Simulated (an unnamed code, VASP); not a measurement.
# CuSe2: VASP beside the unnamed code, part 2 of 2

One calculation is typed for both programs; each brings its own data sets. How far apart do they land? Of the first pair: The structure shown is the start of the unnamed-code relaxation below; VASP solves that cell, so the two are compared at the walk's first step.

VASP 6.6.1 and the unnamed code.

So far: Set-up; the unnamed code: relaxation, PBE; VASP: single point, PBE, start cell, pair 1.

## (3) VASP: single point, PBE, start cell, pair 1 (continued)

Level of this step: PBE, no spin polarisation; plane waves and PAW (Se, Cu) (VASP).

Numbers of over 12 decimals in the logs are rounded to 6 here.

Parts of OUTCAR (step 3):

```text
ion  position               nearest neighbor table
   1  0.000  0.000  0.369-   3 2.48   3 2.48   3 2.48
   2  0.667  0.333  0.280-   3 2.48   3 2.48   3 2.48
   3  0.333  0.667  0.325-   1 2.48   2 2.48   1 2.48   2 2.48   1 2.48   2 2.48

  LATTYP: Found a hexagonal cell.
 ALAT       =     3.6766030000
 C/A-ratio  =     7.8762455451

 Subroutine GETGRP returns: Found 12 space group operations
 (whereof  6 operations were pure point group operations)

The static configuration has the point symmetry C_3v.
 The point group associated with its full space group is D_3d.

 Found     10 irreducible k-points:

   k-points           NKPTS =     10   k-points in BZ     NKDIM =     10   number of bands    NBANDS=     17

   dimension x,y,z NGX =    28 NGY =   28 NGZ =  216
   dimension x,y,z NGXF=    56 NGYF=   56 NGZF=  432

   ENCUT  =  520.0 eV  38.22 Ry    6.18 a.u.   6.84  6.84 53.84*2*pi/ulx,y,z

   NELECT =      23.0000    total number of electrons

 k-points in reciprocal lattice and weights: Automatic mesh
   0.00000000  0.00000000  0.00000000       0.016
   0.12500000 -0.00000000  0.00000000       0.094
   0.25000000 -0.00000000  0.00000000       0.094
   0.37500000 -0.00000000  0.00000000       0.094
   0.50000000 -0.00000000  0.00000000       0.047
   0.12500000  0.12500000  0.00000000       0.094
   0.25000000  0.12500000  0.00000000       0.188
   0.37500000  0.12500000  0.00000000       0.188
   0.25000000  0.25000000  0.00000000       0.094
   0.37500000  0.25000000  0.00000000       0.094

 dipolmoment           0.000000      0.000000      0.000002 electrons x Angstroem

 average (electrostatic) potential at core
       1 -62.1692       2 -62.1692       3 -75.7700

 E-fermi :  -3.6354

 k-point     1 :       0.0000    0.0000    0.0000
  band No.  band energies     occupation
    ...
      7      -7.1125      2.00000
      8      -6.2473      2.00000
      9      -4.3928      2.00000
     10      -3.8100      1.94091
     11      -3.8100      1.94091
     12      -2.9644      0.00000
     13      -2.9644      0.00000
     14       0.5972      0.00000
     15       1.3030      0.00000
     16       1.4729      0.00000
    ...

 k-point     2 :       0.1250   -0.0000    0.0000
  band No.  band energies     occupation
    ...
      7      -7.1402      2.00000
      8      -6.3602      2.00000
      9      -4.7383      2.00000
     10      -4.1937      1.99997
     11      -4.1699      1.99995
     12      -3.5587      0.35452
     13      -2.9281      0.00000
     14       1.1108      0.00000
     15       1.5236      0.00000
     16       1.9658      0.00000
    ...

 k-point     3 :       0.2500   -0.0000    0.0000
  band No.  band energies     occupation
    ...
      8      -6.6844      2.00000
      9      -5.8312      2.00000
     10      -4.8754      2.00000
     11      -4.6213      2.00000
     12      -3.8349      1.96365
     13      -2.9482      0.00000
     14       1.2093      0.00000
     15       1.8746      0.00000
     16       2.0518      0.00000
     17       2.6888      0.00000

  Total       -1.1469446     -1.1469449      0.1658556      0.0000002      0.0000000      0.0000000
  in kB       -5.4207935     -5.4207949      0.7838816      0.0000009      0.0000000      0.0000000
  external PRESSURE =      -3.3525689 kB  Pullay stress =       0.0000000 kB

  energy-cutoff  :      520.00
  volume of cell :      338.99
      direct lattice vectors                 reciprocal lattice vectors
     3.676603000  0.000000000  0.000000000     0.271990204  0.157033640  0.000000000
    -1.838302000  3.184032000  0.000000000     0.000000000  0.314067195  0.000000000
     0.000000000  0.000000000 28.957828000     0.000000000  0.000000000  0.034532977

 POSITION                                       TOTAL-FORCE (eV/Angst)
 -----------------------------------------------------------------------------------
      0.00000      0.00000     10.69014         0.000000     -0.000000      0.066089
      1.83830      1.06134      8.11123         0.000000      0.000000     -0.066089
     -0.00000      2.12269      9.40069         0.000000      0.000000      0.000000
 -----------------------------------------------------------------------------------
    total drift:                               -0.000271     -0.000002      0.000512

  FREE ENERGIE OF THE ION-ELECTRON SYSTEM (eV)
  ---------------------------------------------------
  free  energy   TOTEN  =       -10.1393320562 eV

  energy  without entropy=      -10.1009937736  energy(sigma->0) =      -10.12016291

 vacuum level on the upper side and lower side of the slab         1.727         1.727

 total charge
# of ion       s       p       d       tot
------------------------------------------
    1        1.493   2.192   0.034   3.719
    2        1.493   2.192   0.034   3.719
    3        0.408   0.434   9.069   9.911
--------------------------------------------------
tot          3.394   4.819   9.136  17.349

[... 3 further parts left out ...]
```

This run has no spin polarisation, so a moment on Cu, if there is one, isn't seen. Its electron count is odd, so without a moment it is a metal by construction.

## (4) Side by side

Known differences besides the potentials themselves: the unnamed code cuts the interaction across the vacuum, VASP repeats the sheet with a dipole correction (LDIPOL); the data sets hold 51 valence electrons in the unnamed code (on its default PAW (the set named soft_2) files) and 23 in VASP; the cutoff is 420 eV in the unnamed code and 520 eV in VASP. Total energies have different zeros and are not compared.

Forces (eV/Å; atoms numbered as in POSCAR):

```tsv
atom	unnamed code x, y, z	VASP x, y, z
Se1	0.000, 0.000, 0.044	0.000, 0.000, 0.066
Se2	0.000, 0.000, -0.044	0.000, 0.000, -0.066
Cu3	0.000, 0.000, 0.000	0.000, 0.000, 0.000
```

The forces differ by 10 meV/Å r.m.s., which is 33.5 % of the r.m.s. force of 0.031 eV/Å (both taken over all components). Where the cell holds vacuum, a pressure given here is an average over it and none of the material.

## (5) the unnamed code: relaxation, PBE

This run makes the geometry at which the two programs are then compared.

The structure compared here is the end of the unnamed-code relaxation.

This is the run of step 2 again, met here at its other cell.

## (6) VASP: single point, PBE, relaxed cell, pair 2

The same cell, functional, mesh and smearing now go to VASP, with its own data sets.

Contents of INCAR:

```
SYSTEM = CuSe2
PREC = Accurate
ENCUT = 520
EDIFF = 1E-06
NELM = 120
ISMEAR = -1
SIGMA = 0.05
LREAL = .FALSE.
ALGO = Normal
GGA = PE
NBANDS = 17
LASPH = .TRUE.
LORBIT = 11
LWAVE = .FALSE.
LCHARG = .FALSE.
ISIF = 2
LDIPOL = .TRUE.
IDIPOL = 3
DIPOL = 0.5 0.5 0.325
LVHAR = .TRUE.
GGA_COMPAT = .FALSE.
NELMDL = -8
```

Contents of POSCAR:

```
CuSe2
1.0
    3.4196872270     -0.0000000027      0.0000000000
   -1.7098436112      2.9615360129      0.0000000000
    0.0000000000      0.0000000000     28.9578282070
Se Cu
2 1
Direct
    1.0000000000      0.0000000000      0.3756751322
    0.6666666666      0.3333333334      0.2735923556
    0.3333333333      0.6666666667      0.3246337439
```

Contents of KPOINTS:

```
Automatic mesh
0
Gamma
8 8 1
0 0 0
```

Potentials, in the order of the species: Se and Cu (PBE family, release 64).

Command:

```sh
$ mpirun -np 1 vasp_std
```

What it wrote:

```text
[... set-up lines as in an earlier step ...]
 entering main loop
       N       E                     dE             d eps       ncg     rms          rms(c)
DAV:   1     0.176433074712E+03    0.17643E+03   -0.73132E+03   340   0.975E+02
DAV:   2     0.968712057828E+01   -0.16675E+03   -0.15514E+03   420   0.226E+02
DAV:   3    -0.116747418892E+02   -0.21362E+02   -0.20198E+02   471   0.803E+01
DAV:   4    -0.129698413169E+02   -0.12951E+01   -0.12797E+01   462   0.274E+01
[...]
DAV:  25    -0.102334452665E+02   -0.14745E-05   -0.76551E-08   335   0.560E-03    0.355E-04
DAV:  26    -0.102334470998E+02   -0.18334E-05   -0.60989E-08   332   0.385E-03    0.376E-04
DAV:  27    -0.102334477454E+02   -0.64552E-06   -0.20199E-08   352   0.294E-03
   1 F= -.10233448E+02 E0= -.10219459E+02  d E =-.279772E-01
```

From OUTCAR (step 6):

```text
  Total        0.0526770      0.0526770      0.0874911     -0.0000000      0.0000000      0.0000000
  in kB        0.2877809      0.2877809      0.4779750     -0.0000000      0.0000000      0.0000000
  external PRESSURE =       0.3511789 kB  Pullay stress =       0.0000000 kB

 POSITION                                       TOTAL-FORCE (eV/Angst)
 -----------------------------------------------------------------------------------
      0.00000      0.00000     10.87874        -0.000000     -0.000000      0.033797
      1.70984      0.98718      7.92264         0.000000      0.000000     -0.033797
      0.00000      1.97436      9.40069        -0.000000      0.000000     -0.000000
 -----------------------------------------------------------------------------------
    total drift:                               -0.000000     -0.000000      0.000421

  FREE ENERGIE OF THE ION-ELECTRON SYSTEM (eV)
  ---------------------------------------------------
  free  energy   TOTEN  =       -10.2334477454 eV

  energy  without entropy=      -10.2054705625  energy(sigma->0) =      -10.21945915

[... 1 part as in an earlier step ...]

[... 2 further parts left out ...]
[key lines of the parts left out:]
E-fermi :  -3.4293
```

## (7) Side by side

What differs besides the data sets and the points named for the pairs above, as far as they apply: the data sets hold 51 valence electrons in the unnamed code (on its default PAW (the set named soft_2) files) and 23 in VASP. Total energies have different zeros and are not compared.

The largest component of a force difference here is 36 meV/Å. Where the cell holds vacuum, a pressure given here is an average over it and none of the material.

## (8) Further runs

Further runs change the set-up of one program: the unnamed code's method, potentials or start, or VASP's data sets, cutoff or form of LDA. The table gives that difference for each run.

```tsv
run	r.m.s. force difference (meV/Å)
as above	17
VASP with the data sets Se_sv_GW and Cu and a cutoff of 620 eV	15
```

## (9) Outcome

| Quantity | Value |
| --- | --- |
| r.m.s. force difference (single point, PBE, start cell, pair 1) | 10 meV/Å |
| r.m.s. force difference (single point, PBE, relaxed cell, pair 2) | 17 meV/Å |

**Reading.** The r.m.s. force difference is 17 meV/Å (single point, PBE, relaxed cell, pair 2), beyond the 12 meV/Å picked in this series as the mark of a large difference. The data sets hold unlike numbers of valence electrons (51 in the unnamed code and 23 in VASP), so part of the differences may come from the potentials. For single point, PBE, relaxed cell, pair 2, no further run moves any of the tabulated differences by more than a quarter of its size. Such differences can come from data sets, numerical settings and the points named under the comparisons, not from the functional's error against experiment.

[Lines on the potential files, build, host, timing and source positions are cut from VASP's logs without a mark.]

[Logs are printed without paths, hosts, clocks, repeated set-up lines and the standing remarks that a program may print on its own settings, such as how far it seeks lower states.]

[Hosts, paths, dates, database ids (printed as entryN), source tags and the programs' standing remarks are cut or masked in the printed files.]

[VASP runs that did not converge can be left out without a line of their own.]
